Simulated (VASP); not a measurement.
# MoPt (P-6m2) in VASP: notebook, part 3 of 3

VASP 6.6.1. The steps go on from the part before.

## Step 4: Single point, PBEsol

This run uses another cell than the first one, of 15.61 Å³/atom, 1.087 times its volume.

File INCAR:

```
PREC = Accurate ; ENCUT = 520
EDIFF = 1E-6 ; ISMEAR = 0
SIGMA = 0.05 ; LREAL = False
LASPH = True ; NELM = 60
ALGO = Normal ; ISIF = 2
LWAVE = False ; LCHARG = False
GGA = PS ; NBANDS = 19
```

File KPOINTS:

```
regular mesh
0
Gamma
  12 12 7
```

File POSCAR:

```
MoPt
1.0
    2.8214750000      0.0000000000      0.0000000000
   -1.4107370000      2.4434690000      0.0000000000
    0.0000000000      0.0000000000      4.5270880000
Mo Pt
1 1
Direct
    0.6666666667      0.3333333333      0.0000000000
    0.3333333333      0.6666666667      0.5000000000
```

Potentials or basis: VASP PAW PBE potentials, release 64 (Mo_sv, Pt).

Command:

```console
$ cat potpaw_PBE.64/Mo_sv/POTCAR potpaw_PBE.64/Pt/POTCAR > POTCAR
$ mpirun -np 1 vasp_std > vasp.out
```

OUTCAR:

```text
PREC = Accurate
   ENCUT = 520
   EDIFF = 1E-6
   ISMEAR = 0
   LREAL = False
   LASPH = True
   NELM = 60
   ISIF = 2
   GGA = PS

 ion  position               nearest neighbor table
   1  0.667  0.333  0.000-   2 2.79   2 2.79   2 2.79   2 2.79   2 2.79   2 2.79
   2  0.333  0.667  0.500-   1 2.79   1 2.79   1 2.79   1 2.79   1 2.79   1 2.79

  LATTYP: Found a hexagonal cell.
 ALAT       =     2.8214750000
 C/A-ratio  =     1.6045111156

  Lattice vectors:

 A1 = (   2.8214750000,   0.0000000000,   0.0000000000)
[... 190 lines left out ...]
      3     -22.8543      2.00000
      4     -22.8543      2.00000
      5       2.4060      2.00000
      6       5.3400      2.00000
[... 505 lines left out ...]
      6       6.1127      2.00000
[... 11 lines left out ...]
     18      22.4647      0.00000
     19      25.4018      0.00000

 [... further k-points ...]
[... 5 lines left out ...]
  --------------------------------------------------------------------------------------
  -------------------------------------------------------------------------------------
  Total       -2.1806565     -2.1806565     -1.9100233     -0.0000004      0.0000000      0.0000000
  in kB     -111.9427240   -111.9427216    -98.0499238     -0.0000229      0.0000000      0.0000000
  external PRESSURE =    -107.3117898 kB  Pullay stress =       0.0000000 kB

 VOLUME and BASIS-vectors are now :
 -----------------------------------------------------------------------------
  energy-cutoff  :      520.00
  volume of cell :       31.21
      direct lattice vectors                 reciprocal lattice vectors
     2.821475000  0.000000000  0.000000000     0.354424547  0.204627038  0.000000000
    -1.410737000  2.443469000  0.000000000     0.000000000  0.409254220  0.000000000
     0.000000000  0.000000000  4.527088000     0.000000000  0.000000000  0.220892547

 POSITION                                       TOTAL-FORCE (eV/Angst)
 -----------------------------------------------------------------------------------
      1.41074      0.81449      0.00000        -0.000000     -0.000000      0.000000
      0.00000      1.62898      2.26354         0.000000      0.000000      0.000000
 -----------------------------------------------------------------------------------
    total drift:                                0.000001      0.000000      0.000000

  FREE ENERGIE OF THE ION-ELECTRON SYSTEM (eV)
  ---------------------------------------------------
  free  energy   TOTEN  =       -19.0611338777 eV

  energy  without entropy=      -19.0583423949  energy(sigma->0) =      -19.05973814
```

OSZICAR:

```text
N       E                     dE             d eps       ncg     rms          rms(c)
DAV:   1     0.190972065075E+03    0.19097E+03   -0.14418E+04  2888   0.127E+03
DAV:   2    -0.165228901568E+02   -0.20749E+03   -0.20265E+03  3226   0.360E+02
DAV:   3    -0.206345231033E+02   -0.41116E+01   -0.40781E+01  3281   0.507E+01
DAV:   4    -0.206541478934E+02   -0.19625E-01   -0.19622E-01  3191   0.374E+00
DAV:   5    -0.206543393697E+02   -0.19148E-03   -0.19147E-03  3214   0.374E-01    0.180E+01
DAV:   6    -0.197956930817E+02    0.85865E+00   -0.10181E+01  3150   0.188E+01    0.105E+01
DAV:   7    -0.193196008086E+02    0.47609E+00   -0.64332E+00  3014   0.138E+01    0.387E+00
DAV:   8    -0.190719349897E+02    0.24767E+00   -0.14471E+00  3011   0.598E+00    0.166E+00
DAV:   9    -0.190661508792E+02    0.57841E-02   -0.88877E-02  3146   0.165E+00    0.643E-01
DAV:  10    -0.190611220443E+02    0.50288E-02   -0.25285E-02  3128   0.843E-01    0.966E-02
DAV:  11    -0.190611501757E+02   -0.28131E-04   -0.32107E-04  3212   0.126E-01    0.429E-02
DAV:  12    -0.190611328459E+02    0.17330E-04   -0.91420E-05  3137   0.659E-02    0.145E-02
DAV:  13    -0.190611339433E+02   -0.10975E-05   -0.16584E-06  2391   0.106E-02    0.209E-03
DAV:  14    -0.190611338777E+02    0.65649E-07   -0.17424E-07  1669   0.317E-03
   1 F= -.19061134E+02 E0= -.19059738E+02  d E =-.279148E-02
```

stdout:

```text
POSCAR found type information on POSCAR MoPt
 POSCAR found :  2 types and       2 ions
 scaLAPACK will be used
 -----------------------------------------------------------------------------
|                                                                             |
|                                                                             |
|     You enforced a specific xc type in the INCAR file but a different       |
|     I HOPE YOU KNOW WHAT YOU ARE DOING!                                     |
|                                                                             |
 -----------------------------------------------------------------------------

 LDA part: xc-table for (Slater+PW92), standard interpolation
 POSCAR, INCAR and KPOINTS ok, starting setup
 FFT: planning ... GRIDC
 FFT: planning ... GRID_SOFT
 FFT: planning ... GRID
 WAVECAR not read
 entering main loop
```

Wall time 14 s (1 thread of Intel Xeon 6975P-C (Granite Rapids), shared host); peak memory 0.18 GiB.

What came out:

* Free energy: -19.0611 eV
* Pressure: -10.7 GPa
* Band gap on the k mesh: none (metal or under the smearing width)

Stress tensor (GPa, compression positive):
```
-11.19   0.00   0.00
  0.00 -11.19   0.00
  0.00   0.00  -9.80
```

Caveat: the PAW data sets were made with another functional, which shifts forces and pressure a little. Spin-orbit coupling is left out, which matters for the levels of Pt.

## Step 5: Single point, PBEsol

This run uses another cell than the first one, of 16.23 Å³/atom, 1.130 times its volume.

File INCAR:

```
PREC = Accurate
ENCUT = 520
EDIFF = 1E-7
ISMEAR = 0
SIGMA = 0.05
LREAL = False
LASPH = True
NELM = 100
ALGO = Normal
ISIF = 2
LWAVE = False
LCHARG = True
GGA = PS
LELF = True
LVHAR = True
NBANDS = 19
```

File KPOINTS:

```
Automatic mesh
0
Gamma
  12 12 7
```

File POSCAR:

```
MoPt
1.0
    2.8586039289      0.0000000000      0.0000000000
   -1.4293014579      2.4756235953      0.0000000000
    0.0000000000      0.0000000000      4.5866617791
Mo Pt
1 1
Direct
    0.6666666667      0.3333333333      0.0000000000
    0.3333333333      0.6666666667      0.5000000000
```

Command:

```console
$ cat potpaw_PBE.64/Mo_sv/POTCAR potpaw_PBE.64/Pt/POTCAR > POTCAR
$ mpirun -np 1 vasp_std > vasp.out
```

It took 16 s on 1 thread of Intel Xeon 6975P-C (Granite Rapids), shared host; peak memory 0.18 GiB.

Results (log left out):

- Free energy: -18.9433 eV
- Pressure: -19.4 GPa
- Band gap on the k mesh: none (metal or under the smearing width)

Stress tensor (GPa, compression positive):
```
-19.54   0.00   0.00
  0.00 -19.54   0.00
  0.00   0.00 -19.02
```

Levels at points of the mesh, in eV from the Fermi level:
```csv
k point,band 10,band 11,band 12,band 13,band 14,band 15
"(0.00, 0.00, 0.00)",-2.26,-2.26,-0.59,-0.59,0.30,2.02
"(0.50, 0.00, 0.00)",-1.98,-1.39,-0.45,2.21,2.58,3.66
```

Caveat: so large a pressure means that the cell lies far from this level's equilibrium, or that cutoff or potentials fall short; the potentials were made for another functional, which shifts forces and pressure.

## Step 6: Single point, PBEsol

This run uses another cell than the first one, of 16.85 Å³/atom, 1.174 times its volume.

File INCAR:

```
SYSTEM = MoPt
ALGO = Normal
EDIFF = 1E-6
ENCUT = 520
GGA = PS
ISIF = 2
ISMEAR = 0
LASPH = .True.
LCHARG = .False.
LREAL = .False.
LWAVE = .False.
NBANDS = 19
NELM = 60
PREC = Accurate
SIGMA = 0.05
```

File KPOINTS:

```
k-points
0
Gamma
  12 12 7
  0 0 0
```

File POSCAR:

```
MoPt
1.0
    2.8947926305      0.0000000000      0.0000000000
   -1.4473958023      2.5069639299      0.0000000000
    0.0000000000      0.0000000000      4.6447269531
Mo Pt
1 1
Direct
    0.6666666667      0.3333333333      0.0000000000
    0.3333333333      0.6666666667      0.5000000000
```

Potentials or basis: VASP PAW PBE potentials, release 64 (Mo_sv, Pt).

Command:

```console
$ cat potpaw_PBE.64/Mo_sv/POTCAR potpaw_PBE.64/Pt/POTCAR > POTCAR
$ mpirun -np 1 vasp_std > vasp.out
```

Wall time 14 s (1 thread of Intel Xeon 6975P-C (Granite Rapids), shared host); peak memory 0.19 GiB.

Results (log left out):

* Free energy: -18.7659 eV
* Pressure: -26.1 GPa
* Band gap on the k mesh: none (metal or under the smearing width)

Stress tensor (GPa, compression positive):
```
-26.04   0.00   0.00
  0.00 -26.04   0.00
  0.00   0.00 -26.17
```

Levels at points of the mesh, in eV from the Fermi level:
```tsv
k point	band 10	band 11	band 12	band 13	band 14	band 15
(0.00, 0.00, 0.00)	-2.15	-2.15	-0.55	-0.55	0.32	1.92
(0.50, 0.00, 0.00)	-1.87	-1.30	-0.45	2.08	2.42	3.47
```

Caveat: so large a pressure means that the cell lies far from this level's equilibrium, or that cutoff or potentials fall short; the potentials were made for another functional, which shifts forces and pressure. The run has no spin-orbit coupling, so splittings on Pt are missing.

## Step 7: The runs side by side

| cell | gap on the mesh (eV) | pressure (GPa) |
| --- | --- | --- |
| P-6m2, 14.36 Å³/atom | none | 14.3 |
| P-6m2, 14.98 Å³/atom | none | 0.3 |
| P-6m2, 15.61 Å³/atom | none | -10.7 |
| P-6m2, 16.23 Å³/atom | none | -19.4 |
| P-6m2, 16.85 Å³/atom | none | -26.1 |

Alike in all rows: task single point; level PBEsol; potentials or basis VASP PAW PBE potentials, release 64 (Mo_sv, Pt); no spin polarisation; k mesh 12 × 12 × 7; cutoff (eV) 520; smearing gaussian 0.05 eV.

Every run on the cell as given and a fine mesh finds a metal.

Caveats: the PAW data sets were made with another functional, which shifts forces and pressure a little (some runs); so large a pressure means that the cell lies far from this level's equilibrium, or that cutoff or potentials fall short (some runs); the potentials were made for another functional, which shifts forces and pressure (some runs).

Absolute energies hang on the potentials; compare differences alone.
